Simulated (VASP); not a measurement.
# YC2 (I4/mmm) in VASP: a series of runs, part 2 of 2

VASP 6.6.1. Earlier steps stand in the parts before.

### 3 Single point, r2SCAN (13.51 Å³/atom)

This run uses another cell than the first one, of 13.51 Å³/atom.

File POSCAR:

```
YC2
1.0
   -1.8152892493      1.8152892493      3.0744195717
    1.8152892493     -1.8152892493      3.0744195717
    1.8152892493      1.8152892493     -3.0744195717
Y C
1 2
Direct
    0.0000000000      0.0000000000      0.0000000000
    0.3950118419      0.3950118419      0.0000000000
    0.6049881581      0.6049881581      0.0000000000
```

File INCAR.step1:

```
  PREC = Accurate
  ENCUT = 520
  ISMEAR = 0
  SIGMA = 0.1
  LREAL = False
  LASPH = True
  NELM = 60
  NBANDS = 16
  GGA = PE
  ALGO = Normal
  EDIFF = 1E-4
  LWAVE = True
  LCHARG = False
```

File INCAR.step2:

```
  PREC = Accurate
  ENCUT = 520
  EDIFF = 1E-6
  ISMEAR = 0
  SIGMA = 0.1
  LREAL = False
  LASPH = True
  NELM = 60
  ALGO = Normal
  ISIF = 2
  LWAVE = False
  LCHARG = False
  METAGGA = R2SCAN
  LMIXTAU = True
  NBANDS = 16
  ISTART = 1
```

File KPOINTS:

```
Automatic mesh
0
Gamma
  16 16 16
```

Potentials or basis: VASP PAW PBE potentials, release 64 (Y_sv, C).

Launch:

```sh
$ cat potpaw_PBE.64/Y_sv/POTCAR potpaw_PBE.64/C/POTCAR > POTCAR
$ cp INCAR.step1 INCAR
$ mpirun -np 1 vasp_std > vasp.out
$ cp INCAR.step2 INCAR
$ mpirun -np 1 vasp_std > vasp.out
```

OUTCAR:

```text
PREC = Accurate
   ENCUT = 520
   EDIFF = 1E-6
   ISMEAR = 0
   LREAL = False
   LASPH = True
   NELM = 60
   ISIF = 2
   METAGGA = R2SCAN
   ISTART = 1

 ion  position               nearest neighbor table
   1  0.000  0.000  0.000-   2 2.43   3 2.43   3 2.65   2 2.65   3 2.65   3 2.65   3 2.65   2 2.65
                             2 2.65   2 2.65
   2  0.395  0.395  0.000-   3 1.29   1 2.43   1 2.65   1 2.65   1 2.65   1 2.65
   3  0.605  0.605  0.000-   2 1.29   1 2.43   1 2.65   1 2.65   1 2.65   1 2.65

  LATTYP: Found a body centered tetragonal cell.
[... 646 lines left out ...]
     15      13.6118      0.00000
     16      13.9933      0.00000

 [... further k-points ...]
[... 5 lines left out ...]
  --------------------------------------------------------------------------------------
  -------------------------------------------------------------------------------------
  Total        0.9504575      0.9504575      1.1007359      0.0000000      0.0000000      0.0000000
  in kB       37.5775513     37.5775513     43.5190006      0.0000000      0.0000000      0.0000000
  external PRESSURE =      39.5580344 kB  Pullay stress =       0.0000000 kB

 VOLUME and BASIS-vectors are now :
 -----------------------------------------------------------------------------
  energy-cutoff  :      520.00
  volume of cell :       40.52
      direct lattice vectors                 reciprocal lattice vectors
    -1.815289249  1.815289249  3.074419572     0.000000000  0.275438198  0.162632324
     1.815289249 -1.815289249  3.074419572     0.275438198  0.000000000  0.162632324
     1.815289249  1.815289249 -3.074419572     0.275438198  0.275438198  0.000000000

 POSITION                                       TOTAL-FORCE (eV/Angst)
 -----------------------------------------------------------------------------------
      0.00000      0.00000      0.00000        -0.000000     -0.000000     -0.000000
      0.00000      0.00000      2.42886         0.000000      0.000000     -0.178116
      0.00000      0.00000      3.71997         0.000000      0.000000      0.178116
 -----------------------------------------------------------------------------------
    total drift:                                0.000000      0.000000      0.000000

  FREE ENERGIE OF THE ION-ELECTRON SYSTEM (eV)
  ---------------------------------------------------
  free  energy   TOTEN  =       -41.2735718994 eV

  energy  without entropy=      -41.2701309886  energy(sigma->0) =      -41.27185144
```

OUTCAR.step1:

```text
PREC = Accurate
   ENCUT = 520
   ISMEAR = 0
   LREAL = False
   LASPH = True
[... 683 lines left out ...]
      0.00000      0.00000      0.00000        -0.000000     -0.000000     -0.000000
      0.00000      0.00000      2.42886         0.000000      0.000000     -0.573836
      0.00000      0.00000      3.71997         0.000000      0.000000      0.573836
 -----------------------------------------------------------------------------------
    total drift:                                0.000000      0.000000      0.000000

  FREE ENERGIE OF THE ION-ELECTRON SYSTEM (eV)
  ---------------------------------------------------
  free  energy   TOTEN  =       -25.5036755282 eV

  energy  without entropy=      -25.5002424693  energy(sigma->0) =      -25.50195900
```

It took 21 min on 1 thread of Oxide Virtual Turin-like, shared host; peak memory 0.35 GiB.

Results:

```yaml
Free_energy: -41.2736 eV
Pressure: 4.0 GPa
Largest_force: 0.178 eV/Å
Band_gap_on_the_k_mesh: zero (an odd number of electrons rules out a gap without spin polarisation)
```

Forces in eV/Å, atoms in the order of the input:
```
Y    0.000  0.000  0.000
C    0.000  0.000 -0.178
C    0.000  0.000  0.178
```

Caveat: the cell stands under pressure; the PAW data sets were made with another functional, which shifts forces and pressure a little.

### 4 Single point, r2SCAN (14.34 Å³/atom)

This run uses another cell than the first one, of 14.34 Å³/atom.

File POSCAR:

```
YC2
1.0
   -1.8597638087      1.8597638087      3.1103174279
    1.8597638087     -1.8597638087      3.1103174279
    1.8597638087      1.8597638087     -3.1103174279
Y C
1 2
Direct
    0.0000000000      0.0000000000      0.0000000000
    0.3959866671      0.3959866671      0.0000000000
    0.6040133329      0.6040133329      0.0000000000
```

File INCAR.step1:

```
PREC = Accurate
ENCUT = 520
ISMEAR = 0
SIGMA = 0.1
LREAL = False
LASPH = True
NELM = 100
NBANDS = 16
GGA = PE
ALGO = Normal
EDIFF = 1E-4
LWAVE = True
LCHARG = False
```

File INCAR.step2:

```
PREC = Accurate
ENCUT = 520
EDIFF = 1E-6
ISMEAR = 0
SIGMA = 0.1
LREAL = False
LASPH = True
NELM = 100
ALGO = Normal
ISIF = 2
LWAVE = False
LCHARG = True
METAGGA = R2SCAN
LMIXTAU = True
LELF = True
LVHAR = True
NBANDS = 16
ISTART = 1
```

KPOINTS is that of step 3.

Potentials or basis: VASP PAW PBE potentials, release 64 (Y_sv, C).

Launch:

```sh
$ cat potpaw_PBE.64/Y_sv/POTCAR potpaw_PBE.64/C/POTCAR > POTCAR
$ cp INCAR.step1 INCAR
$ mpirun -np 1 vasp_std > vasp.out
$ cp INCAR.step2 INCAR
$ mpirun -np 1 vasp_std > vasp.out
```

OUTCAR:

```text
PREC = Accurate
   ENCUT = 520
   EDIFF = 1E-6
   ISMEAR = 0
   LREAL = False
   LASPH = True
   NELM = 100
   ISIF = 2
   METAGGA = R2SCAN
   ISTART = 1

 ion  position               nearest neighbor table
   1  0.000  0.000  0.000-   2 2.46   3 2.46   3 2.71   2 2.71   3 2.71   3 2.71   3 2.71   2 2.71
                             2 2.71   2 2.71
   2  0.396  0.396  0.000-   3 1.29   1 2.46   1 2.71   1 2.71   1 2.71   1 2.71
   3  0.604  0.604  0.000-   2 1.29   1 2.46   1 2.71   1 2.71   1 2.71   1 2.71

  LATTYP: Found a body centered tetragonal cell.
[... 645 lines left out ...]
     15      12.7906      0.00000
     16      13.2029      0.00000

 [... further k-points ...]
[... 5 lines left out ...]
  --------------------------------------------------------------------------------------
  -------------------------------------------------------------------------------------
  Total       -0.8432901     -0.8432901     -0.6841306      0.0000000      0.0000000      0.0000000
  in kB      -31.3983843    -31.3983843    -25.4723658      0.0000000      0.0000000      0.0000000
  external PRESSURE =     -29.4230448 kB  Pullay stress =       0.0000000 kB

 VOLUME and BASIS-vectors are now :
 -----------------------------------------------------------------------------
  energy-cutoff  :      520.00
  volume of cell :       43.03
      direct lattice vectors                 reciprocal lattice vectors
    -1.859763809  1.859763809  3.110317428     0.000000000  0.268851344  0.160755296
     1.859763809 -1.859763809  3.110317428     0.268851344  0.000000000  0.160755296
     1.859763809  1.859763809 -3.110317428     0.268851344  0.268851344  0.000000000

 POSITION                                       TOTAL-FORCE (eV/Angst)
 -----------------------------------------------------------------------------------
      0.00000      0.00000      0.00000         0.000000      0.000000     -0.000000
      0.00000      0.00000      2.46329        -0.000000     -0.000000     -0.165018
      0.00000      0.00000      3.75735        -0.000000     -0.000000      0.165018
 -----------------------------------------------------------------------------------
    total drift:                               -0.000000     -0.000000     -0.000000

  FREE ENERGIE OF THE ION-ELECTRON SYSTEM (eV)
  ---------------------------------------------------
  free  energy   TOTEN  =       -41.2758894942 eV

  energy  without entropy=      -41.2720348508  energy(sigma->0) =      -41.27396217
```

OSZICAR.step1:

```text
N       E                     dE             d eps       ncg     rms          rms(c)
DAV:   1     0.580690855371E+02    0.58069E+02   -0.95675E+03 11168   0.111E+03
DAV:   2    -0.261200867215E+02   -0.84189E+02   -0.81376E+02 15208   0.229E+02
DAV:   3    -0.295818557363E+02   -0.34618E+01   -0.34505E+01 15448   0.396E+01
DAV:   4    -0.296649214368E+02   -0.83066E-01   -0.83043E-01 15896   0.573E+00
DAV:   5    -0.296661844009E+02   -0.12630E-02   -0.12629E-02 14760   0.582E-01    0.243E+01
DAV:   6    -0.256414080898E+02    0.40248E+01   -0.10441E+01 13168   0.193E+01    0.219E+01
DAV:   7    -0.255240896351E+02    0.11732E+00   -0.19582E+00 17264   0.751E+00    0.153E+01
DAV:   8    -0.255608871094E+02   -0.36797E-01   -0.53594E-01 12984   0.400E+00    0.378E+00
DAV:   9    -0.255086998781E+02    0.52187E-01   -0.24508E-01 12904   0.243E+00    0.255E-01
DAV:  10    -0.255092037664E+02   -0.50389E-03   -0.70021E-03 13520   0.571E-01    0.383E-01
DAV:  11    -0.255092167435E+02   -0.12977E-04   -0.34775E-04 15048   0.141E-01
   1 F= -.25509217E+02 E0= -.25507263E+02  d E =-.390683E-02
```

It took 25 min on 1 thread of Oxide Virtual Turin-like, shared host; peak memory 0.36 GiB.

What came out:

| Item | Value |
| --- | --- |
| Free energy | -41.2759 eV |
| Pressure | -2.9 GPa |
| Largest force | 0.165 eV/Å |
| Band gap on the k mesh | zero (an odd number of electrons rules out a gap without spin polarisation) |

Forces in eV/Å, atoms in the order of the input:
```
Y    0.000  0.000  0.000
C    0.000  0.000 -0.165
C    0.000  0.000  0.165
```

Caveat: the PAW data sets were made with another functional, which shifts forces and pressure a little.

### 5 Overview

| cell | gap on the mesh (eV) | pressure (GPa) | largest force (eV/Å) |
| --- | --- | --- | --- |
| a = 3.970 Å, angles 126.3, 126.3, 79.4°, 3 atoms | none | 8.3 | 0.18 |
| a = 4.005 Å, angles 126.1, 126.1, 79.7°, 3 atoms | none | 4.0 | 0.18 |
| a = 4.073 Å, angles 125.7, 125.7, 80.4°, 3 atoms | none | -2.9 | 0.17 |

Alike in all rows: task single point; level r2SCAN; potentials or basis VASP PAW PBE potentials, release 64 (Y_sv, C); no spin polarisation; k mesh 16 × 16 × 16; cutoff (eV) 520; smearing gaussian 0.1 eV.

Caveats: the PAW data sets were made with another functional, which shifts forces and pressure a little; the cell stands under pressure (at least some runs).

Total energies depend on the potentials used, so only differences within one code and one set of settings carry meaning.
